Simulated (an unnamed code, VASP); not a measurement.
**GdZn: VASP beside the unnamed code**

One calculation is typed for both programs; each brings its own data sets and cutoff. How far apart do they land? The cell comes out of the VASP series on this material, whose earlier steps may have relaxed, scaled or displaced it; both programs get it as it stands.

Method: plane waves, with VASP 6.6.1 beside it; relaxation of cell and atoms at PBEsol and relaxation of cell and atoms at PBEsol, DFT+U, in the unnamed code.

## (1) The starting structure

Symmetry: Pm-3m, No. 221, cubic system. The conventional cell has a = 3.535 Å, b = 3.535 Å, c = 3.535 Å, α = 90.00°, β = 90.00°, γ = 90.00°. Nearest to Gd lie 8 Zn at 3.06 Å. Zn has 8 Gd at 3.06 Å nearest. Farther neighbours are not listed.

Structure file:

```
Gd Zn
1.0
     3.53464    0.00000    0.00000
     0.00000    3.53464    0.00000
     0.00000    0.00000    3.53464
Gd Zn
1 1
Cartesian
  0.0000 0.0000 0.0000
  1.7673 1.7673 1.7673
```

## (2) VASP: relaxation of cell and atoms, PBEsol

The relaxed volume is the usual yardstick between codes: its relative difference is about their pressure difference at one cell divided by the bulk modulus.

Lines of VASP's logs that name or quote its potential files are left out.

Contents of INCAR:

```
SYSTEM = GdZn
PREC = Accurate
ENCUT = 450
EDIFF = 1E-06
NELM = 150
ISMEAR = 1
SIGMA = 0.15
LREAL = .FALSE.
ALGO = Normal
GGA = PS
NBANDS = 22
ISPIN = 2
MAGMOM = 7 0
LMAXMIX = 6
AMIX = 0.2
BMIX = 1E-04
AMIX_MAG = 0.8
BMIX_MAG = 1E-04
LORBIT = 11
LWAVE = .FALSE.
LCHARG = .FALSE.
KPAR = 2
IBRION = 2
NSW = 50
ISIF = 3
EDIFFG = -0.01
```

Contents of POSCAR:

```
GdZn
1.0
    3.5346366177      0.0000000000      0.0000000000
    0.0000000000      3.5346366177      0.0000000000
    0.0000000000      0.0000000000      3.5346366177
Gd Zn
1 1
Direct
    0.0000000000      0.0000000000      0.0000000000
    0.5000000000      0.5000000000      0.5000000000
```

Contents of KPOINTS:

```
Automatic mesh
0
Gamma
12 12 12
0 0 0
```

The projector-augmented-wave data sets are Gd and Zn (PBE family, release 64).

On the command line:

```bash
$ mpirun -np 2 vasp_std
```

Numbers of over 12 decimals in the logs are rounded to 6 here.

Log:

```text
[banner, memory and clock lines left out]
running    2 mpi-ranks, on    1 nodes
 distrk:  each k-point on    1 cores,    2 groups
 distr:  one band on    1 cores,    1 groups

 POSCAR found type information on POSCAR GdZn
 POSCAR found :  2 types and       2 ions
|                                                                             |
|               ----> ADVICE to this user running VASP <----                  |
|                                                                             |
|     You enforced a specific xc type in the INCAR file but a different       |
|     [... a line on the potential file left out ...]
|     I HOPE YOU KNOW WHAT YOU ARE DOING!                                     |
|                                                                             |

 LDA part: xc-table for (Slater+PW92), standard interpolation
 POSCAR, INCAR and KPOINTS ok, starting setup
 FFT: planning ... GRIDC
 FFT: planning ... GRID_SOFT
 FFT: planning ... GRID
 WAVECAR not read
 entering main loop
       N       E                     dE             d eps       ncg     rms          rms(c)
DAV:   1     0.151380616447E+03    0.15138E+03   -0.10881E+04  9664   0.599E+03
DAV:   2     0.993033414826E+01   -0.14145E+03   -0.12713E+03  9630   0.381E+02
DAV:   3    -0.100225675650E+02   -0.19953E+02   -0.19399E+02 11046   0.130E+02
DAV:   4    -0.122830053943E+02   -0.22604E+01   -0.22499E+01 13726   0.312E+01
DAV:   5    -0.125060899501E+02   -0.22308E+00   -0.22275E+00 13424   0.975E+00    0.423E+01
DAV:   6    -0.140881607684E+02   -0.15821E+01   -0.46643E+00 10310   0.743E+01    0.304E+01
DAV:   7    -0.143138634880E+02   -0.22570E+00   -0.78763E-01 12842   0.173E+01    0.319E+01
DAV:   8    -0.143202269801E+02   -0.63635E-02   -0.63950E-02  9822   0.145E+00    0.326E+01
DAV:   9    -0.142970972554E+02    0.23130E-01   -0.24125E-02 11188   0.270E+00    0.422E+01
DAV:  10    -0.143070786376E+02   -0.99814E-02   -0.34453E-03 12094   0.845E-01    0.366E+01
DAV:  11    -0.143215629664E+02   -0.14484E-01   -0.12708E-01 10304   0.919E+00    0.304E+01
DAV:  12    -0.143229568524E+02   -0.13939E-02   -0.14604E-02 12026   0.125E+00    0.274E+01
DAV:  13    -0.143213510286E+02    0.16058E-02   -0.12462E-03 12892   0.659E-01    0.250E+01
DAV:  14    -0.143173075647E+02    0.40435E-02   -0.67712E-04 11576   0.449E-01    0.241E+01
[...]
DAV:  19    -0.143140102134E+02    0.74006E-03   -0.14930E-03 11032   0.877E-01    0.117E+01
DAV:  20    -0.143136278818E+02    0.38233E-03   -0.23209E-03 12730   0.876E-01    0.497E+00
DAV:  21    -0.143136240263E+02    0.38555E-05   -0.82490E-04 13292   0.293E-01    0.142E+00
DAV:  22    -0.143136318652E+02   -0.78389E-05   -0.88410E-05 12514   0.911E-02    0.962E-01
DAV:  23    -0.143136365733E+02   -0.47081E-05   -0.62619E-06  9338   0.350E-02    0.130E+00
DAV:  24    -0.143136207467E+02    0.15827E-04   -0.27017E-05 11032   0.128E-01    0.553E-01
DAV:  25    -0.143136183858E+02    0.23609E-05   -0.12859E-05 11522   0.538E-02    0.150E-01
DAV:  26    -0.143136183042E+02    0.81568E-07   -0.25164E-06  8170   0.148E-02
   1 F= -.14313618E+02 E0= -.14313233E+02  d E =-.143136E+02  mag=     7.4467
 curvature:   0.00 expect dE= 0.000E+00 dE for cont linesearch  0.000E+00
 trial: gam= 0.00000 g(F)=  0.000E+00 g(S)=  0.840E-04 ort = 0.000E+00 (trialstep = 0.100E+01)
 search vector abs. value=  0.840E-04
 bond charge predicted
       N       E                     dE             d eps       ncg     rms          rms(c)
DAV:   1    -0.143181780521E+02   -0.45597E-02   -0.36779E-02  9930   0.414E+00    0.267E+00
DAV:   2    -0.143143257520E+02    0.38523E-02   -0.95136E-03  9610   0.311E+00    0.807E-01
DAV:   3    -0.143139374151E+02    0.38834E-03   -0.10259E-03 12402   0.609E-01    0.663E-01
DAV:   4    -0.143137976918E+02    0.13972E-03   -0.17512E-04 13184   0.237E-01    0.112E-01
DAV:   5    -0.143137009388E+02    0.96753E-04   -0.16927E-04 12798   0.272E-01    0.392E-01
DAV:   6    -0.143136699954E+02    0.30943E-04   -0.68072E-05 12328   0.768E-02    0.341E-01
DAV:   7    -0.143136699739E+02    0.21510E-07   -0.12383E-05 11558   0.409E-02    0.282E-01
DAV:   8    -0.143136686576E+02    0.13163E-05   -0.73479E-06 10334   0.446E-02    0.161E-01
DAV:   9    -0.143136686085E+02    0.49118E-07   -0.19128E-06  6468   0.407E-02
   2 F= -.14313669E+02 E0= -.14313279E+02  d E =-.503042E-04  mag=     7.4473
 trial-energy change:   -0.000050  1 .order   -0.000023   -0.000084    0.000039
 step:   0.8534(harm=  0.6844)  dis= 0.00000  next Energy=   -14.313671 (dE=-0.531E-04)
 reached required accuracy - stopping structural energy minimisation
```

From OUTCAR (step 2):

```text
ion  position               nearest neighbor table
   1  0.000  0.000  0.000-   2 3.06   2 3.06   2 3.06   2 3.06   2 3.06   2 3.06   2 3.06   2 3.06

  LATTYP: Found a simple cubic cell.
 ALAT       =     3.5346366177

 Subroutine GETGRP returns: Found 48 space group operations
 (whereof 48 operations were pure point group operations)

The static configuration has the point symmetry O_h .

 Found     84 irreducible k-points:

   k-points           NKPTS =     84   k-points in BZ     NKDIM =     84   number of bands    NBANDS=     22

   dimension x,y,z NGX =    24 NGY =   24 NGZ =   24
   dimension x,y,z NGXF=    48 NGYF=   48 NGZF=   48

   ENCUT  =  450.0 eV  33.07 Ry    5.75 a.u.   6.11  6.11  6.11*2*pi/ulx,y,z

   NELECT =      30.0000    total number of electrons

 k-points in reciprocal lattice and weights: Automatic mesh
   0.00000000  0.00000000  0.00000000       0.001
   0.08333333  0.00000000  0.00000000       0.003
   0.16666667  0.00000000  0.00000000       0.003
   0.25000000  0.00000000  0.00000000       0.003
   0.33333333  0.00000000  0.00000000       0.003
   0.41666667  0.00000000  0.00000000       0.003
   0.50000000  0.00000000  0.00000000       0.002
   0.08333333  0.08333333  0.00000000       0.007
   0.16666667  0.08333333  0.00000000       0.014
[...]
0.50000000  0.50000000  0.41666667       0.003
   0.50000000  0.50000000  0.50000000       0.001

 average (electrostatic) potential at core
       1 -42.2308       2 -36.0286

 E-fermi :   3.1146

 spin component 1
 k-point     1 :       0.0000    0.0000    0.0000
  band No.  band energies     occupation
    ...
     15      -1.3793      1.00000
     16      -1.3793      1.00000
     17      -1.3387      1.00000
     18       2.5902      1.00000
     19       2.5902      1.00000
     20       7.6757      0.00000
     21       7.6757      0.00000
     22       7.6757      0.00000

 k-point     2 :       0.0833    0.0000    0.0000
  band No.  band energies     occupation
    ...
     15      -1.3758      1.00000
     16      -1.3758      1.00000
     17      -1.3381      1.00000
     18       2.6114      1.00001
     19       2.6158      1.00001
     20       6.9330      0.00000
     21       6.9330      0.00000
     22       7.7186      0.00000

 k-point     3 :       0.1667    0.0000    0.0000
  band No.  band energies     occupation
    ...
     15      -1.3646      1.00000
     16      -1.3646      1.00000
     17      -1.3364      1.00000
     18       2.5570      1.00000
     19       2.6882      1.00022
     20       6.0742     -0.00000
     21       6.0742     -0.00000
     22       7.1856      0.00000

 k-point     4 :       0.2500    0.0000    0.0000
  band No.  band energies     occupation
    ...
     15      -1.3473      1.00000
     16      -1.3473      1.00000
     17      -1.3339      1.00000
     18       2.1537      1.00000
     19       2.7933      1.00493
     20       5.3462     -0.00000
     21       5.3462     -0.00000
     22       7.0918      0.00000

 k-point     5 :       0.3333    0.0000    0.0000
  band No.  band energies     occupation
    ...
     15      -1.3313      1.00000
     16      -1.3288      1.00000
     17      -1.3288      1.00000
     18       1.3475      1.00000
     19       2.9068      1.03230
     20       4.7944     -0.00000
     21       4.7944     -0.00000
     22       7.6917      0.00000

 k-point     6 :       0.4167    0.0000    0.0000
  band No.  band energies     occupation
    ...
     15      -1.3294      1.00000
     16      -1.3143      1.00000
     17      -1.3143      1.00000
     18       0.3576      1.00000
     19       2.9960      0.98765
     20       4.4499     -0.00000
     21       4.4499     -0.00000
     22       7.8215      0.00000

  Total        0.0157179      0.0157179      0.0157179      0.0000000      0.0000000      0.0000000
  in kB        0.5716648      0.5716648      0.5716648      0.0000000      0.0000000      0.0000000
  external PRESSURE =       0.5716648 kB  Pullay stress =       0.0000000 kB

  energy-cutoff  :      450.00
  volume of cell :       44.05
      direct lattice vectors                 reciprocal lattice vectors
     3.531731090  0.000000000  0.000000000     0.283147265  0.000000000 -0.000000000
    -0.000000000  3.531731090  0.000000000    -0.000000000  0.283147265 -0.000000000
     0.000000000  0.000000000  3.531731090     0.000000000 -0.000000000  0.283147265

 POSITION                                       TOTAL-FORCE (eV/Angst)
 -----------------------------------------------------------------------------------
      0.00000      0.00000      0.00000         0.000000     -0.000000      0.000000
      1.76587      1.76587      1.76587        -0.000000      0.000000      0.000000
 -----------------------------------------------------------------------------------
    total drift:                                0.000000      0.000000     -0.000000

  FREE ENERGIE OF THE ION-ELECTRON SYSTEM (eV)
  ---------------------------------------------------
  free  energy   TOTEN  =       -14.3136686085 eV

  energy  without entropy=      -14.3124996067  energy(sigma->0) =      -14.31327894

 reached required accuracy - stopping structural energy minimisation

 total charge
# of ion       s       p       d       f       tot
--------------------------------------------------
    1        2.052   5.570   0.594   6.996  15.212
    2        0.698   0.424   9.688   0.000  10.809
--------------------------------------------------
tot          2.750   5.993  10.281   6.996  26.021

 magnetization (x)
# of ion       s       p       d       f       tot
--------------------------------------------------
    1        0.002  -0.057   0.196   6.792   6.934
    2       -0.024   0.021   0.013   0.000   0.010
--------------------------------------------------
tot         -0.022  -0.035   0.209   6.792   6.944

[... 6 further parts left out ...]
```

CONTCAR:

```
GdZn
   1.00000000000000
     3.5317310904424404    0.0000000000000000    0.0000000000000000
    -0.0000000000000000    3.5317310904424404    0.0000000000000000
     0.0000000000000000    0.0000000000000000    3.5317310904424404
  Gd              Zn
     1     1
Direct
     0.0000000000000000    0.0000000000000000    0.0000000000000000
     0.5000000000000000    0.5000000000000000    0.5000000000000000
```

Without U or exact exchange the f electrons of Gd come out too delocalised, which can shrink the cell and pin f bands at the Fermi level.

(Part 1 of 2 ends here.)

[Lines on the potential files, build, host, timing and source positions are cut from VASP's logs without a mark.]

[Logs are printed without paths, hosts, clocks, repeated set-up lines and the standing remarks that a program may print on its own settings, such as how far it seeks lower states.]

[Hosts, paths, dates, database ids (printed as entryN), source tags and the programs' standing remarks are cut or masked in the printed files.]
